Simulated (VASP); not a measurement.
# Li8TiO6 (Li8TiO6 (P6_3cm)) (P6_3cm) in VASP: single point with LDA

Aim: the single point of Li8TiO6 (Li8TiO6 (P6_3cm)) with LDA.

Program: VASP 6.6.1. These are calculated values, not measurements. Logs are shortened: lines on timing, memory, paths and dates and some standing lists are left out, and cuts for length are marked.

## Step 1: The cell of the first run

It takes space group P6_3cm (No. 185, hexagonal). Conventional cell: a = 5.428 Å, b = 5.428 Å, c = 10.537 Å, α = 90.00°, β = 90.00°, γ = 120.00°. Li (site symmetry m) has 4 O at 1.91 to 2.00 Å and 5 Li at 2.14 to 2.47 Å within 2.5 Å. Li (site symmetry m) has 4 O at 1.90 to 2.22 Å and 3 Li at 2.14 to 2.47 Å within 2.5 Å. Li (site symmetry 3) has 4 O at 1.91 to 2.00 Å and 3 Li at 2.36 Å within 2.5 Å. Within 2.4 Å of Ti (site symmetry 3m) lie 4 O at 1.79 to 1.83 Å. Within 2.4 Å of O (site symmetry m) lie 1 Ti at 1.79 Å and 4 Li at 1.91 to 1.93 Å. Within 2.5 Å of O (site symmetry 3) lie 7 Li at 1.90 to 2.00 Å. O (site symmetry 3m) has 1 Ti at 1.83 Å and 6 Li at 2.00 to 2.22 Å within 2.4 Å.

## Step 2: Single point, LDA

INCAR

```
SYSTEM = Li8TiO6
ALGO = Normal
EDIFF = 1E-6
ENCUT = 520
GGA = CA
ISIF = 2
ISMEAR = -1
LASPH = .True.
LCHARG = .True.
LELF = .True.
LREAL = Auto
LVHAR = .True.
LWAVE = .False.
NBANDS = 93
NELM = 100
PREC = Accurate
SIGMA = 0.01
```

KPOINTS

```
k-points
0
Gamma
  6 6 3
  0 0 0
```

POSCAR

```
Li8TiO6
1.0
    5.4275461523      0.0000000284      0.0000000000
   -2.7137731007      4.7003928339      0.0000000000
    0.0000000000      0.0000000000     10.5369802586
Li Ti O
16 2 12
Direct
    0.6858771290      0.6858771290      0.2680925832
    0.5992069490      0.5992069490      0.6277718674
    0.4007930510      0.4007930510      0.1277718674
    0.3141228710      0.3141228710      0.7680925832
    0.6666666667      0.3333333333      0.9061467391
    0.6666666667      0.3333333333      0.4061467391
    0.3141228710      0.0000000000      0.2680925832
    0.4007930510      0.0000000000      0.6277718674
    0.5992069490      0.0000000000      0.1277718674
    0.0000000000      0.6858771290      0.7680925832
    0.6858771290      0.0000000000      0.7680925832
    0.0000000000      0.5992069490      0.1277718674
    0.3333333333      0.6666666667      0.4061467391
    0.3333333333      0.6666666667      0.9061467391
    0.0000000000      0.4007930510      0.6277718674
    0.0000000000      0.3141228710      0.2680925832
    0.0000000000      0.0000000000      0.4964170280
    0.0000000000      0.0000000000      0.9964170280
    0.6829436459      0.6829436459      0.4492734087
    0.3170563541      0.3170563541      0.9492734087
    0.6666666667      0.3333333333      0.7159194717
    0.0000000000      0.0000000000      0.6697105026
    0.0000000000      0.0000000000      0.1697105026
    0.6666666667      0.3333333333      0.2159194717
    0.3170563541      0.0000000000      0.4492734087
    0.0000000000      0.6829436459      0.9492734087
    0.6829436459      0.0000000000      0.9492734087
    0.3333333333      0.6666666667      0.2159194717
    0.3333333333      0.6666666667      0.7159194717
    0.0000000000      0.3170563541      0.4492734087
```

Potentials or basis: VASP PAW LDA potentials, release 64 (Li_sv, Ti_sv, O).

Run with:

```console
cat potpaw_LDA.64/Li_sv/POTCAR potpaw_LDA.64/Ti_sv/POTCAR potpaw_LDA.64/O/POTCAR > POTCAR
mpirun -np 1 vasp_std > vasp.out
```

OUTCAR:

```text
SYSTEM = Li8TiO6
   EDIFF = 1E-6
   ENCUT = 520
   GGA = CA
   ISIF = 2
   ISMEAR = -1
   LASPH = .True.
   LREAL = Auto
   NELM = 100
   PREC = Accurate

 ion  position               nearest neighbor table
   1  0.686  0.686  0.268-  19 1.91  24 1.94  28 1.94  23 2.00   3 2.14   6 2.36  13 2.36   9 2.47
                            12 2.47
   2  0.599  0.599  0.628-  21 1.90  29 1.90  19 1.93   4 2.14  22 2.22  11 2.47  10 2.47  17 2.58

   3  0.401  0.401  0.128-  28 1.90  24 1.90  20 1.93   1 2.14  23 2.22   7 2.47  16 2.47  18 2.58
[... 23 lines left out ...]
  17  0.000  0.000  0.496-  30 1.79  25 1.79  19 1.79  22 1.83  15 2.58   8 2.58   2 2.58
  18  0.000  0.000  0.996-  26 1.79  27 1.79  20 1.79  23 1.83  12 2.58   9 2.58   3 2.58
  19  0.683  0.683  0.449-  17 1.79   1 1.91   6 1.91  13 1.91   2 1.93
  20  0.317  0.317  0.949-  18 1.79   4 1.91  14 1.91   5 1.91   3 1.93
  21  0.667  0.333  0.716-  15 1.90   8 1.90   2 1.90  11 1.94  10 1.94   4 1.94   5 2.00
  22  0.000  0.000  0.670-  17 1.83  10 2.00  11 2.00   4 2.00  15 2.22   8 2.22   2 2.22
  23  0.000  0.000  0.170-  18 1.83  16 2.00   7 2.00   1 2.00  12 2.22   9 2.22   3 2.22
  24  0.667  0.333  0.216-   9 1.90  12 1.90   3 1.90  16 1.94   7 1.94   1 1.94   6 2.00
  25  0.317  0.000  0.449-  17 1.79   7 1.91  13 1.91   6 1.91   8 1.93
  26  0.000  0.683  0.949-  18 1.79  10 1.91  14 1.91   5 1.91  12 1.93
  27  0.683  0.000  0.949-  18 1.79  11 1.91   5 1.91  14 1.91   9 1.93
  28  0.333  0.667  0.216-  12 1.90   9 1.90   3 1.90   7 1.94  16 1.94   1 1.94  13 2.00
  29  0.333  0.667  0.716-   8 1.90  15 1.90   2 1.90  10 1.94  11 1.94   4 1.94  14 2.00
  30  0.000  0.317  0.449-  17 1.79  16 1.91   6 1.91  13 1.91  15 1.93

  LATTYP: Found a hexagonal cell.
 ALAT       =     5.4275461523
 C/A-ratio  =     1.9413893430

  Lattice vectors:

 A1 = (   5.4275461523,   0.0000000284,   0.0000000000)
 A2 = (  -2.7137731007,   4.7003928339,   0.0000000000)
 A3 = (   0.0000000000,   0.0000000000,  10.5369802586)

Analysis of symmetry for initial positions (statically):
=====================================================================
 Subroutine PRICEL returns:
 Original cell was already a primitive cell.

 Routine SETGRP: Setting up the symmetry group for a
 hexagonal supercell.

 Subroutine GETGRP returns: Found 12 space group operations
 (whereof  6 operations were pure point group operations)
 out of a pool of 24 trial point group operations.

The static configuration has the point symmetry C_3v.
 The point group associated with its full space group is C_6v.

Analysis of symmetry for dynamics (positions and initial velocities):
=====================================================================
 Subroutine PRICEL returns:
 Original cell was already a primitive cell.

 Routine SETGRP: Setting up the symmetry group for a
 hexagonal supercell.

 Subroutine GETGRP returns: Found 12 space group operations
 (whereof  6 operations were pure point group operations)
 out of a pool of 24 trial point group operations.

The dynamic configuration has the point symmetry C_3v.
 The point group associated with its full space group is C_6v.

 Subroutine INISYM returns: Found 12 space group operations
 (whereof  6 operations are pure point group operations),
 and found     1 'primitive' translations

----------------------------------------------------------------------------------------

                                     Primitive cell

  volume of cell :     268.8152

  direct lattice vectors                    reciprocal lattice vectors
     5.427546152  0.000000028  0.000000000     0.184245324  0.106374088  0.000000000
    -2.713773101  4.700392834  0.000000000    -0.000000001  0.212748175  0.000000000
     0.000000000  0.000000000 10.536980259     0.000000000  0.000000000  0.094903851

  length of vectors
     5.427546152  5.427546152 10.536980259     0.212748175  0.212748175  0.094903851

  position of ions in fractional coordinates (direct lattice)
     0.685877129  0.685877129  0.268092583
     0.599206949  0.599206949  0.627771867
     0.400793051  0.400793051  0.127771867
     0.314122871  0.314122871  0.768092583
     0.666666667  0.333333333  0.906146739
     0.666666667  0.333333333  0.406146739
[... 22 lines left out ...]
     0.333333333  0.666666667  0.715919472
     0.000000000  0.317056354  0.449273409

  ion indices of the primitive-cell ions
   primitive index   ion index
                 1           1
                 2           2
                 3           3
                 4           4
                 5           5
                 6           6
[... 22 lines left out ...]
                29          29
                30          30

----------------------------------------------------------------------------------------

 KPOINTS: k-points

Automatic generation of k-mesh.
 Grid dimensions read from file:
 generate k-points for:    6    6    3

 Generating k-lattice:

  Cartesian coordinates                     Fractional coordinates (reciprocal lattice)
     0.030707554  0.017729015  0.000000000     0.166666667  0.000000000  0.000000000
    -0.000000000  0.035458029  0.000000000     0.000000000  0.166666667  0.000000000
     0.000000000  0.000000000  0.031634617     0.000000000  0.000000000  0.333333333

  Length of vectors
     0.035458029  0.035458029  0.031634617

  Shift w.r.t. Gamma in fractional coordinates (k-lattice)
     0.000000000  0.000000000  0.000000000

 Subroutine IBZKPT returns following result:
 ===========================================

 Found     14 irreducible k-points:

 Following reciprocal coordinates:
            Coordinates               Weight
  0.000000  0.000000  0.000000      1.000000
  0.166667 -0.000000  0.000000      6.000000
  0.333333 -0.000000  0.000000      6.000000
  0.500000 -0.000000  0.000000      3.000000
  0.166667  0.166667  0.000000      6.000000
  0.333333  0.166667  0.000000     12.000000
  0.333333  0.333333  0.000000      2.000000
  0.000000  0.000000  0.333333      2.000000
  0.166667 -0.000000  0.333333     12.000000
  0.333333 -0.000000  0.333333     12.000000
  0.500000 -0.000000  0.333333      6.000000
  0.166667  0.166667  0.333333     12.000000
  0.333333  0.166667  0.333333     24.000000
  0.333333  0.333333  0.333333      4.000000
   k-points           NKPTS =     14   k-points in BZ     NKDIM =     14   number of bands    NBANDS=     93
   number of dos      NEDOS =    301   number of ions     NIONS =     30
   total plane-waves  NPLWV = 128000
   dimension x,y,z NGX =    40 NGY =   40 NGZ =   80
   dimension x,y,z NGXF=    80 NGYF=   80 NGZF=  160
   ions per type =              16   2  12
   NGX,Y,Z   is equivalent  to a cutoff of  12.25, 12.25, 12.62 a.u.
   NGXF,Y,Z  is equivalent  to a cutoff of  24.50, 24.50, 25.24 a.u.
 SYSTEM =  Li8TiO6
   PREC   = accura    normal or accurate (medium, high low for compatibility)
   ISTART =      0    job   : 0-new  1-cont  2-samecut
   ICHARG =      2    charge: 1-file 2-atom 10-const
   ISPIN  =      1    spin polarized calculation?
   LNONCOLLINEAR =      F non collinear calculations
   LSORBIT =      F    spin-orbit coupling
   LASPH  =      T    aspherical Exc in radial PAW
   ENCUT  =  520.0 eV  38.22 Ry    6.18 a.u.  10.09 10.09 19.59*2*pi/ulx,y,z
   NELM   =    100;   NELMIN=  2; NELMDL= -5     # of ELM steps
   EDIFF  = 0.1E-05   stopping-criterion for ELM
   LREAL  =      T    real-space projection
   EDIFFG = 0.1E-04   stopping-criterion for IOM
   NSW    =      0    number of steps for IOM
   IBRION =     -1    ionic relax: 0-MD 1-quasi-New 2-CG
   NFREE  =      0    steps in history (QN), initial steepest desc. (CG)
   ISIF   =      2    stress and relaxation
   ISYM   =      2    0-nonsym 1-usesym 2-fastsym
   POTIM  = 0.5000    time-step for ionic-motion
   TEBEG  =    0.0;   TEEND  =   0.0 temperature during run
   PSTRESS=    0.0 pullay stress
   NELECT =     144.0000    total number of electrons
   NUPDOWN=      -1.0000    fix difference up-down
   EMIN   =  10.00;   EMAX   =-10.00  energy-range for DOS
   EFERMI =   0.00;   METHOD = LEGACY
   ISMEAR =    -1;   SIGMA  =   0.01  broadening in eV -4-tet -1-fermi 0-gaus
   EFERMI_NEDOS =   21; number of points for ismear=-14 and -15
   IALGO  =     38    algorithm
   IMIX   =      4    mixing-type and parameters
     AMIX     =   0.40;   BMIX     =  1.00
     AMIX_MAG =   1.60;   BMIX_MAG =  1.00
  volume/ion in A,a.u.               =       8.96        60.47
  Fermi-wavevector in a.u.,A,eV,Ry     =   1.329570  2.512522 24.051768  1.767755
  Thomas-Fermi vector in A             =   2.458722
   LORBIT       =      0    0 simple, 1 ext, 2 COOP (PROOUT), +10 PAW based schemes
   GGA     = CA    functional components
   LHFCALC =     F    Hartree Fock is set to
   AEXX    =    0.0000 exact exchange contribution
   IVDW    =     0    specifies the selected vdW correction
   LEPSILON=     F    determine dielectric tensor
   LRPA    =     F    only Hartree local field effects (RPA)
 non-spin polarized calculation
  energy-cutoff  :      520.00
  volume of cell :      268.82
 maximum number of plane-waves:      7272
   NGX = 21   NGY = 21   NGZ = 39

 number of electron     143.9999987 magnetization

 Free energy of the ion-electron system (eV)
  ---------------------------------------------------
  ext. energy  EPLUGINS =         0.00000000
  ---------------------------------------------------
  free energy    TOTEN  =      -186.80025442 eV

  energy without entropy =     -186.80025442  energy(sigma->0) =     -186.80025442

 E-fermi :   1.8701     XC(G=0): -10.4133

 val. band max:        1.6361300369   @ k =   0.0000   0.0000   0.0000
 cond. band min:       5.8396962755   @ k =   0.5000  -0.0000   0.0000
 fundamental gap:      4.2035662386
 Fermi energy:         1.8700959368

 k-point     1 :       0.0000    0.0000    0.0000
  band No.  band energies     occupation
      1     -53.1257      2.00000
      2     -53.1257      2.00000
      3     -39.9932      2.00000
      4     -39.9869      2.00000
      5     -39.9047      2.00000
      6     -39.9047      2.00000
[... 1207 lines left out ...]
     83       7.8783      0.00000
     84       8.2061      0.00000
 [bands above 84 left out]

------------------------ aborting loop because EDIFF is reached ----------------------------------------

  FORCE on cell =-STRESS in cart. coord.  units (eV):
  Direction    XX          YY          ZZ          XY          YZ          ZX
  --------------------------------------------------------------------------------------
  -------------------------------------------------------------------------------------
  Total        0.7074924      0.7074924      0.5978349      0.0000000      0.0000000      0.0000000
  in kB        4.2167564      4.2167564      3.5631820      0.0000000      0.0000000      0.0000000
  external PRESSURE =       3.9988982 kB  Pullay stress =       0.0000000 kB

 VOLUME and BASIS-vectors are now :
 -----------------------------------------------------------------------------
  energy-cutoff  :      520.00
  volume of cell :      268.82
      direct lattice vectors                 reciprocal lattice vectors
     5.427546152  0.000000028  0.000000000     0.184245324  0.106374088  0.000000000
    -2.713773101  4.700392834  0.000000000    -0.000000001  0.212748175  0.000000000
     0.000000000  0.000000000 10.536980259     0.000000000  0.000000000  0.094903851

 POSITION                                       TOTAL-FORCE (eV/Angst)
 -----------------------------------------------------------------------------------
      1.86131      3.22389      2.82489         0.006838      0.011844     -0.000507
      1.62611      2.81651      6.61482         0.002028      0.003512     -0.007444
      1.08766      1.88388      1.34633        -0.002028     -0.003512     -0.007444
      0.85246      1.47650      8.09338        -0.006838     -0.011844     -0.000507
      2.71377      1.56680      9.54805         0.000000      0.000000      0.003640
      2.71377      1.56680      4.27956         0.000000      0.000000      0.003640
[... 22 lines left out ...]
     -0.00000      3.13360      7.54363         0.000000      0.000000      0.007450
     -0.86042      1.49029      4.73399        -0.069469      0.120324     -0.041428
 -----------------------------------------------------------------------------------
    total drift:                               -0.000001     -0.000002     -0.043910

  FREE ENERGIE OF THE ION-ELECTRON SYSTEM (eV)
  ---------------------------------------------------
  free  energy   TOTEN  =      -186.8002544204 eV

  energy  without entropy=     -186.8002544204  energy(sigma->0) =     -186.80025442
```

Wall time 5.3 min (1 thread of Intel Xeon 6975P-C (Granite Rapids), shared host); peak memory 0.41 GiB.

What came out:

| Quantity | Value |
| --- | --- |
| Free energy | -186.8003 eV |
| Largest force | 0.145 eV/Å |
| Band gap on the k mesh | 4.20 eV, indirect (least direct gap 4.29 eV) |

Forces in eV/Å, atoms in the order of the input:
```
Li   0.007  0.012 -0.001
Li   0.002  0.004 -0.007
Li  -0.002 -0.004 -0.007
Li  -0.007 -0.012 -0.001
Li   0.000  0.000  0.004
Li   0.000  0.000  0.004
Li  -0.014  0.000 -0.001
Li  -0.004  0.000 -0.007
Li   0.004  0.000 -0.007
Li  -0.007  0.012 -0.001
Li   0.014  0.000 -0.001
Li  -0.002  0.004 -0.007
Li   0.000  0.000  0.004
Li   0.000  0.000  0.004
Li   0.002 -0.004 -0.007
Li   0.007 -0.012 -0.001
Ti   0.000  0.000 -0.001
Ti   0.000  0.000 -0.001
O   -0.069 -0.120 -0.041
O    0.069  0.120 -0.041
O    0.000  0.000  0.007
O    0.000  0.000  0.127
O    0.000  0.000  0.127
O    0.000  0.000  0.007
O    0.139  0.000 -0.041
O    0.069 -0.120 -0.041
O   -0.139  0.000 -0.041
O    0.000  0.000  0.007
O    0.000  0.000  0.007
O   -0.069  0.120 -0.041
```

Caveat: the cutoff is under 1.25 times the usual one of these potentials, so pressure, stress and relaxed cells hold a basis-set (Pulay) error.
